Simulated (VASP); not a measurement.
# TiAu (Pmma) in VASP: a series of runs

The runs below take TiAu through single point, with PBEsol.

Everything below comes from runs of VASP 6.6.1. Logs are shortened: lines on timing, memory, paths and dates and some standing lists are left out, and cuts for length are marked.

### Step 1. The cell of the first run

It takes space group Pmma (No. 51, orthorhombic). The conventional cell has a = 4.615 Å, b = 2.955 Å, c = 4.948 Å, α = 90.00°, β = 90.00°, γ = 90.00°. Ti (site symmetry mm2) has 8 Au at 2.83 to 2.90 Å and 4 Ti at 2.91 to 2.96 Å within 3.7 Å. Within 3.7 Å of Au (site symmetry mm2) lie 8 Ti at 2.83 to 2.90 Å and 4 Au at 2.89 to 2.96 Å.

### Step 2. Single point, PBEsol

Contents of INCAR:

```
PREC = Accurate
ENCUT = 500
EDIFF = 1E-6
ISMEAR = 1
SIGMA = 0.1
LREAL = F
LASPH = T
NELM = 120
ALGO = Normal
ISIF = 2
LWAVE = F
LCHARG = F
GGA = PS
NBANDS = 31
GGA_COMPAT = F
```

Contents of KPOINTS:

```
Automatic mesh
0
Gamma
  2 3 2
```

Contents of POSCAR:

```
TiAu
1.0
    4.6150700000      0.0000000000      0.0000000000
    0.0000000000      2.9551900000      0.0000000000
    0.0000000000      0.0000000000      4.9475100000
Ti Au
2 2
Direct
    0.2500000000      0.0000000000      0.8201900000
    0.7500000000      0.0000000000      0.1798100000
    0.2500000000      0.5000000000      0.3241100000
    0.7500000000      0.5000000000      0.6758900000
```

Potentials or basis: VASP PAW PBE potentials, release 64 (Ti_sv, Au).

The run is started by

```sh
cat potpaw_PBE.64/Ti_sv/POTCAR potpaw_PBE.64/Au/POTCAR > POTCAR
mpirun -np 1 vasp_std > vasp.out
```

OUTCAR:

```text
PREC = Accurate
   ENCUT = 500
   EDIFF = 1E-6
   ISMEAR = 1
   LREAL = F
   LASPH = T
   NELM = 120
   ISIF = 2
   GGA = PS

 ion  position               nearest neighbor table
   1  0.250  0.000  0.820-   4 2.83   4 2.83   4 2.83   4 2.83   3 2.86   3 2.86   3 2.90   3 2.90
                             2 2.91   2 2.91
   2  0.750  0.000  0.180-   3 2.83   3 2.83   3 2.83   3 2.83   4 2.86   4 2.86   4 2.90   4 2.90
                             1 2.91   1 2.91
   3  0.250  0.500  0.324-   2 2.83   2 2.83   2 2.83   2 2.83   1 2.86   1 2.86   4 2.89   4 2.89
                             1 2.90   1 2.90
   4  0.750  0.500  0.676-   1 2.83   1 2.83   1 2.83   1 2.83   2 2.86   2 2.86   3 2.89   3 2.89
                             2 2.90   2 2.90

  LATTYP: Found a simple orthorhombic cell.
 ALAT       =     2.9551900000
 B/A-ratio  =     1.5616830052
 C/A-ratio  =     1.6741766181

  Lattice vectors:

 A1 = (   0.0000000000,  -2.9551900000,   0.0000000000)
 A2 = (   4.6150700000,   0.0000000000,   0.0000000000)
 A3 = (   0.0000000000,   0.0000000000,   4.9475100000)

Analysis of symmetry for initial positions (statically):
=====================================================================
 Subroutine PRICEL returns:
 Original cell was already a primitive cell.

 Routine SETGRP: Setting up the symmetry group for a
 simple orthorhombic supercell.

 Subroutine GETGRP returns: Found  8 space group operations
 (whereof  4 operations were pure point group operations)
 out of a pool of  8 trial point group operations.

The static configuration has the point symmetry C_2h.
 The point group associated with its full space group is D_2h.

Analysis of symmetry for dynamics (positions and initial velocities):
=====================================================================
 Subroutine PRICEL returns:
 Original cell was already a primitive cell.

 Routine SETGRP: Setting up the symmetry group for a
 simple orthorhombic supercell.

 Subroutine GETGRP returns: Found  8 space group operations
 (whereof  4 operations were pure point group operations)
 out of a pool of  8 trial point group operations.

The dynamic configuration has the point symmetry C_2h.
 The point group associated with its full space group is D_2h.

 Subroutine INISYM returns: Found  8 space group operations
 (whereof  4 operations are pure point group operations),
 and found     1 'primitive' translations

----------------------------------------------------------------------------------------

                                     Primitive cell

  volume of cell :      67.4762

  direct lattice vectors                    reciprocal lattice vectors
     4.615070000  0.000000000  0.000000000     0.216681437  0.000000000  0.000000000
     0.000000000  2.955190000  0.000000000     0.000000000  0.338387718  0.000000000
     0.000000000  0.000000000  4.947510000     0.000000000  0.000000000  0.202121875

  length of vectors
     4.615070000  2.955190000  4.947510000     0.216681437  0.338387718  0.202121875

  position of ions in fractional coordinates (direct lattice)
     0.250000000  0.000000000  0.820190000
     0.750000000  0.000000000  0.179810000
     0.250000000  0.500000000  0.324110000
     0.750000000  0.500000000  0.675890000

  ion indices of the primitive-cell ions
   primitive index   ion index
                 1           1
                 2           2
                 3           3
                 4           4

----------------------------------------------------------------------------------------

 KPOINTS: Automatic mesh

Automatic generation of k-mesh.
 Grid dimensions read from file:
 generate k-points for:    2    3    2

 Generating k-lattice:

  Cartesian coordinates                     Fractional coordinates (reciprocal lattice)
     0.108340719  0.000000000  0.000000000     0.500000000  0.000000000  0.000000000
     0.000000000  0.112795906  0.000000000     0.000000000  0.333333333  0.000000000
     0.000000000  0.000000000  0.101060938     0.000000000  0.000000000  0.500000000

  Length of vectors
     0.108340719  0.112795906  0.101060938

  Shift w.r.t. Gamma in fractional coordinates (k-lattice)
     0.000000000  0.000000000  0.000000000

 Subroutine IBZKPT returns following result:
 ===========================================

 Found      8 irreducible k-points:

 Following reciprocal coordinates:
            Coordinates               Weight
  0.000000  0.000000  0.000000      1.000000
  0.500000  0.000000  0.000000      1.000000
  0.000000  0.333333  0.000000      2.000000
  0.500000  0.333333  0.000000      2.000000
  0.000000  0.000000  0.500000      1.000000
  0.500000  0.000000  0.500000      1.000000
  0.000000  0.333333  0.500000      2.000000
  0.500000  0.333333  0.500000      2.000000
   k-points           NKPTS =      8   k-points in BZ     NKDIM =      8   number of bands    NBANDS=     31
   number of dos      NEDOS =    301   number of ions     NIONS =      4
   total plane-waves  NPLWV =  31104
   dimension x,y,z NGX =    36 NGY =   24 NGZ =   36
   dimension x,y,z NGXF=    72 NGYF=   48 NGZF=   72
   ions per type =               2   2
   NGX,Y,Z   is equivalent  to a cutoff of  12.97, 13.50, 12.10 a.u.
   NGXF,Y,Z  is equivalent  to a cutoff of  25.94, 27.00, 24.19 a.u.
 SYSTEM =  unknown system
   PREC   = accura    normal or accurate (medium, high low for compatibility)
   ISTART =      0    job   : 0-new  1-cont  2-samecut
   ICHARG =      2    charge: 1-file 2-atom 10-const
   ISPIN  =      1    spin polarized calculation?
   LNONCOLLINEAR =      F non collinear calculations
   LSORBIT =      F    spin-orbit coupling
   LASPH  =      T    aspherical Exc in radial PAW
   ENCUT  =  500.0 eV  36.75 Ry    6.06 a.u.   8.41  5.39  9.02*2*pi/ulx,y,z
   NELM   =    120;   NELMIN=  2; NELMDL= -5     # of ELM steps
   EDIFF  = 0.1E-05   stopping-criterion for ELM
   LREAL  =      F    real-space projection
   EDIFFG = 0.1E-04   stopping-criterion for IOM
   NSW    =      0    number of steps for IOM
   IBRION =     -1    ionic relax: 0-MD 1-quasi-New 2-CG
   NFREE  =      0    steps in history (QN), initial steepest desc. (CG)
   ISIF   =      2    stress and relaxation
   ISYM   =      2    0-nonsym 1-usesym 2-fastsym
   POTIM  = 0.5000    time-step for ionic-motion
   TEBEG  =    0.0;   TEEND  =   0.0 temperature during run
   PSTRESS=    0.0 pullay stress
   NELECT =      46.0000    total number of electrons
   NUPDOWN=      -1.0000    fix difference up-down
   EMIN   =  10.00;   EMAX   =-10.00  energy-range for DOS
   EFERMI =   0.00;   METHOD = LEGACY
   ISMEAR =     1;   SIGMA  =   0.10  broadening in eV -4-tet -1-fermi 0-gaus
   EFERMI_NEDOS =   21; number of points for ismear=-14 and -15
   IALGO  =     38    algorithm
   IMIX   =      4    mixing-type and parameters
     AMIX     =   0.40;   BMIX     =  1.00
     AMIX_MAG =   1.60;   BMIX_MAG =  1.00
  volume/ion in A,a.u.               =      16.87       113.84
  Fermi-wavevector in a.u.,A,eV,Ry     =   1.440823  2.722761 28.245301  2.075971
  Thomas-Fermi vector in A             =   2.559524
   LORBIT       =      0    0 simple, 1 ext, 2 COOP (PROOUT), +10 PAW based schemes
   GGA     = PS    functional components
   LHFCALC =     F    Hartree Fock is set to
   AEXX    =    0.0000 exact exchange contribution
   IVDW    =     0    specifies the selected vdW correction
   LEPSILON=     F    determine dielectric tensor
   LRPA    =     F    only Hartree local field effects (RPA)
 non-spin polarized calculation
 Methfessel and Paxton  Order N= 1 SIGMA  =   0.10
  energy-cutoff  :      500.00
  volume of cell :       67.48
 maximum number of plane-waves:      1725
 NGX is ok and might be reduce to    36
   NGX = 17   NGY = 11   NGZ = 19

 number of electron      46.0000006 magnetization

 Free energy of the ion-electron system (eV)
  ---------------------------------------------------
  ext. energy  EPLUGINS =         0.00000000
  ---------------------------------------------------
  free energy    TOTEN  =       -26.22282553 eV

  energy without entropy =      -26.21759813  energy(sigma->0) =      -26.22108306

 E-fermi :   9.6000     XC(G=0): -12.3700

 val. band max:        9.5817714676   @ k =   0.0000   0.3333   0.5000
 cond. band min:       9.6905916361   @ k =   0.5000   0.3333   0.0000
 fundamental gap:      0.1088201684
 Fermi energy:         9.6000302125

 k-point     1 :       0.0000    0.0000    0.0000
  band No.  band energies     occupation
      1     -47.3808      2.00000
      2     -47.3388      2.00000
      3     -23.8462      2.00000
      4     -23.8333      2.00000
      5     -23.7294      2.00000
      6     -23.6203      2.00000
[... 23 lines left out ...]
     30      11.9852      0.00000
     31      12.3081      0.00000

 k-point     2 :       0.5000    0.0000    0.0000
  band No.  band energies     occupation
      1     -47.3595      2.00000
      2     -47.3595      2.00000
      3     -23.8547      2.00000
      4     -23.8547      2.00000
      5     -23.6652      2.00000
      6     -23.6652      2.00000
[... 23 lines left out ...]
     30      11.7912      0.00000
     31      12.0701      0.00000

 k-point     3 :       0.0000    0.3333    0.0000
  band No.  band energies     occupation
      1     -47.3546      2.00000
      2     -47.3138      2.00000
      3     -23.8208      2.00000
      4     -23.8077      2.00000
      5     -23.7532      2.00000
      6     -23.7104      2.00000
[... 23 lines left out ...]
     30      13.2197      0.00000
     31      13.5982      0.00000

 k-point     4 :       0.5000    0.3333    0.0000
  band No.  band energies     occupation
      1     -47.3343      2.00000
      2     -47.3343      2.00000
      3     -23.8281      2.00000
      4     -23.8281      2.00000
      5     -23.7285      2.00000
      6     -23.7285      2.00000
[... 23 lines left out ...]
     30      11.5903     -0.00000
     31      14.8696      0.00000

 k-point     5 :       0.0000    0.0000    0.5000
  band No.  band energies     occupation
      1     -47.3796      2.00000
      2     -47.3396      2.00000
      3     -23.8400      2.00000
      4     -23.8291      2.00000
      5     -23.7468      2.00000
      6     -23.6249      2.00000
[... 23 lines left out ...]
     30      12.0565      0.00000
     31      13.5840      0.00000

 k-point     6 :       0.5000    0.0000    0.5000
  band No.  band energies     occupation
      1     -47.3593      2.00000
      2     -47.3593      2.00000
      3     -23.8690      2.00000
      4     -23.8690      2.00000
      5     -23.6561      2.00000
      6     -23.6561      2.00000
[... 23 lines left out ...]
     30      11.6987      0.00000
     31      11.8761      0.00000

 k-point     7 :       0.0000    0.3333    0.5000
  band No.  band energies     occupation
      1     -47.3540      2.00000
      2     -47.3145      2.00000
      3     -23.8099      2.00000
      4     -23.8023      2.00000
      5     -23.7491      2.00000
      6     -23.7193      2.00000
[... 23 lines left out ...]
     30      11.7277      0.00000
     31      14.9199      0.00000

 k-point     8 :       0.5000    0.3333    0.5000
  band No.  band energies     occupation
      1     -47.3343      2.00000
      2     -47.3343      2.00000
      3     -23.8354      2.00000
      4     -23.8354      2.00000
      5     -23.7268      2.00000
      6     -23.7268      2.00000
[... 23 lines left out ...]
     30      11.5077     -0.00000
     31      12.2113      0.00000

------------------------ aborting loop because EDIFF is reached ----------------------------------------

  FORCE on cell =-STRESS in cart. coord.  units (eV):
  Direction    XX          YY          ZZ          XY          YZ          ZX
  --------------------------------------------------------------------------------------
  -------------------------------------------------------------------------------------
  Total        0.0496364     -9.2409089     -0.4142719      0.0000000      0.0000000     -0.0000000
  in kB        1.1785848   -219.4193323     -9.8366153      0.0000000      0.0000000     -0.0000000
  external PRESSURE =     -76.0257876 kB  Pullay stress =       0.0000000 kB

 VOLUME and BASIS-vectors are now :
 -----------------------------------------------------------------------------
  energy-cutoff  :      500.00
  volume of cell :       67.48
      direct lattice vectors                 reciprocal lattice vectors
     4.615070000  0.000000000  0.000000000     0.216681437  0.000000000  0.000000000
     0.000000000  2.955190000  0.000000000     0.000000000  0.338387718  0.000000000
     0.000000000  0.000000000  4.947510000     0.000000000  0.000000000  0.202121875

 POSITION                                       TOTAL-FORCE (eV/Angst)
 -----------------------------------------------------------------------------------
      1.15377      0.00000      4.05790         0.000000     -0.000000     -0.206176
      3.46130      0.00000      0.88961        -0.000000     -0.000000      0.206176
      1.15377      1.47759      1.60354         0.000000      0.000000     -0.002991
      3.46130      1.47759      3.34397        -0.000000     -0.000000      0.002991
 -----------------------------------------------------------------------------------
    total drift:                                0.000000      0.000000      0.000000

  FREE ENERGIE OF THE ION-ELECTRON SYSTEM (eV)
  ---------------------------------------------------
  free  energy   TOTEN  =       -26.2228255271 eV

  energy  without entropy=      -26.2175981336  energy(sigma->0) =      -26.22108306
```

Run time: 23 s. Hardware: 1 thread of AMD EPYC 7R43 (Zen 3), shared host; peak memory 0.14 GiB.

What came out:

```
Free energy            : -26.2228 eV
Pressure               : -7.6 GPa
Largest force          : 0.206 eV/Å
Band gap on the k mesh : zero (bands 23 and 24 overlap by 1.23 eV)
```

Forces in eV/Å, atoms in the order of the input:
```
Ti   0.000  0.000 -0.206
Ti   0.000  0.000  0.206
Au   0.000  0.000 -0.003
Au   0.000  0.000  0.003
```

Caveat: the k points lie up to 0.71 Å⁻¹ apart, too coarse for converged energies and pressures of a metal; the PAW data sets were made with another functional, which shifts forces and pressure a little; spin-orbit coupling is left out, which moves the levels of the heavy elements.

### Step 3. Single point, PBEsol

Contents of INCAR:

```
PREC = Accurate
ENCUT = 500
EDIFF = 1E-6
ISMEAR = 1
SIGMA = 0.1
LREAL = False
LASPH = True
NELM = 120
ALGO = Normal
ISIF = 2
LWAVE = False
LCHARG = True
GGA = PS
LELF = True
LVHAR = True
NBANDS = 31
GGA_COMPAT = False
```

Contents of KPOINTS:

```
Automatic mesh
0
Gamma
  3 4 3
```

POSCAR is that of step 2.

Potentials or basis: VASP PAW PBE potentials, release 64 (Ti_sv, Au).

The run is started by

```sh
cat potpaw_PBE.64/Ti_sv/POTCAR potpaw_PBE.64/Au/POTCAR > POTCAR
mpirun -np 1 vasp_std > vasp.out
```

OUTCAR:

```text
PREC = Accurate
   ENCUT = 500
   EDIFF = 1E-6
   ISMEAR = 1
   LREAL = False
   LASPH = True
   NELM = 120
   ISIF = 2
   GGA = PS

 ion  position               nearest neighbor table
   1  0.250  0.000  0.820-   4 2.83   4 2.83   4 2.83   4 2.83   3 2.86   3 2.86   3 2.90   3 2.90
                             2 2.91   2 2.91
   2  0.750  0.000  0.180-   3 2.83   3 2.83   3 2.83   3 2.83   4 2.86   4 2.86   4 2.90   4 2.90
                             1 2.91   1 2.91
   3  0.250  0.500  0.324-   2 2.83   2 2.83   2 2.83   2 2.83   1 2.86   1 2.86   4 2.89   4 2.89
                             1 2.90   1 2.90
   4  0.750  0.500  0.676-   1 2.83   1 2.83   1 2.83   1 2.83   2 2.86   2 2.86   3 2.89   3 2.89
                             2 2.90   2 2.90

  LATTYP: Found a simple orthorhombic cell.
 ALAT       =     2.9551900000
 B/A-ratio  =     1.5616830052
 C/A-ratio  =     1.6741766181

  Lattice vectors:

 A1 = (   0.0000000000,  -2.9551900000,   0.0000000000)
 A2 = (   4.6150700000,   0.0000000000,   0.0000000000)
 A3 = (   0.0000000000,   0.0000000000,   4.9475100000)

Analysis of symmetry for initial positions (statically):
=====================================================================
[... 168 lines left out ...]
 val. band max:        9.2309093857   @ k =   0.3333   0.2500   0.0000
 cond. band min:       9.2576751939   @ k =   0.0000   0.2500   0.0000
 fundamental gap:      0.0267658082
 Fermi energy:         9.2550148790

 k-point     1 :       0.0000    0.0000    0.0000
  band No.  band energies     occupation
      1     -47.7395      2.00000
      2     -47.6981      2.00000
      3     -24.1727      2.00000
      4     -24.1562      2.00000
      5     -24.0405      2.00000
      6     -23.9624      2.00000
[... 397 lines left out ...]
     30      12.1674      0.00000
     31      12.4794      0.00000

------------------------ aborting loop because EDIFF is reached ----------------------------------------

  FORCE on cell =-STRESS in cart. coord.  units (eV):
  Direction    XX          YY          ZZ          XY          YZ          ZX
  --------------------------------------------------------------------------------------
  -------------------------------------------------------------------------------------
  Total       -2.3627231     -2.4606971     -2.9893324      0.0000000      0.0000000      0.0000000
  in kB      -56.1013131    -58.4276422    -70.9797400      0.0000000      0.0000000      0.0000000
  external PRESSURE =     -61.8362317 kB  Pullay stress =       0.0000000 kB

 VOLUME and BASIS-vectors are now :
 -----------------------------------------------------------------------------
  energy-cutoff  :      500.00
  volume of cell :       67.48
      direct lattice vectors                 reciprocal lattice vectors
     4.615070000  0.000000000  0.000000000     0.216681437  0.000000000  0.000000000
     0.000000000  2.955190000  0.000000000     0.000000000  0.338387718  0.000000000
     0.000000000  0.000000000  4.947510000     0.000000000  0.000000000  0.202121875

 POSITION                                       TOTAL-FORCE (eV/Angst)
 -----------------------------------------------------------------------------------
      1.15377      0.00000      4.05790        -0.000000      0.000000     -0.425512
      3.46130      0.00000      0.88961         0.000000      0.000000      0.425512
      1.15377      1.47759      1.60354         0.000000     -0.000000     -0.181402
      3.46130      1.47759      3.34397         0.000000      0.000000      0.181402
 -----------------------------------------------------------------------------------
    total drift:                                0.000000      0.000000      0.000000

  FREE ENERGIE OF THE ION-ELECTRON SYSTEM (eV)
  ---------------------------------------------------
  free  energy   TOTEN  =       -26.2405953716 eV

  energy  without entropy=      -26.2352674212  energy(sigma->0) =      -26.23881939
```

Run time: 36 s. Hardware: 1 thread of AMD EPYC 7R43 (Zen 3), shared host; peak memory 0.14 GiB.

Results:

| Quantity | Value |
| --- | --- |
| Free energy | -26.2406 eV |
| Pressure | -6.2 GPa |
| Largest force | 0.426 eV/Å |
| Band gap on the k mesh | zero (bands 23 and 24 overlap by 0.60 eV) |

Forces in eV/Å, atoms in the order of the input:
```
Ti   0.000  0.000 -0.426
Ti   0.000  0.000  0.426
Au   0.000  0.000 -0.181
Au   0.000  0.000  0.181
```

Stress tensor (GPa, compression positive):
```
-5.61  0.00  0.00
 0.00 -5.84  0.00
 0.00  0.00 -7.10
```

Caveat: the k points lie up to 0.53 Å⁻¹ apart, too coarse for converged energies and pressures of a metal; the PAW data sets were made with another functional, which shifts forces and pressure a little; spin-orbit coupling is left out, which moves the levels of the heavy elements.

The gap in the log of VASP goes by the Fermi energy; the results here count the filled bands.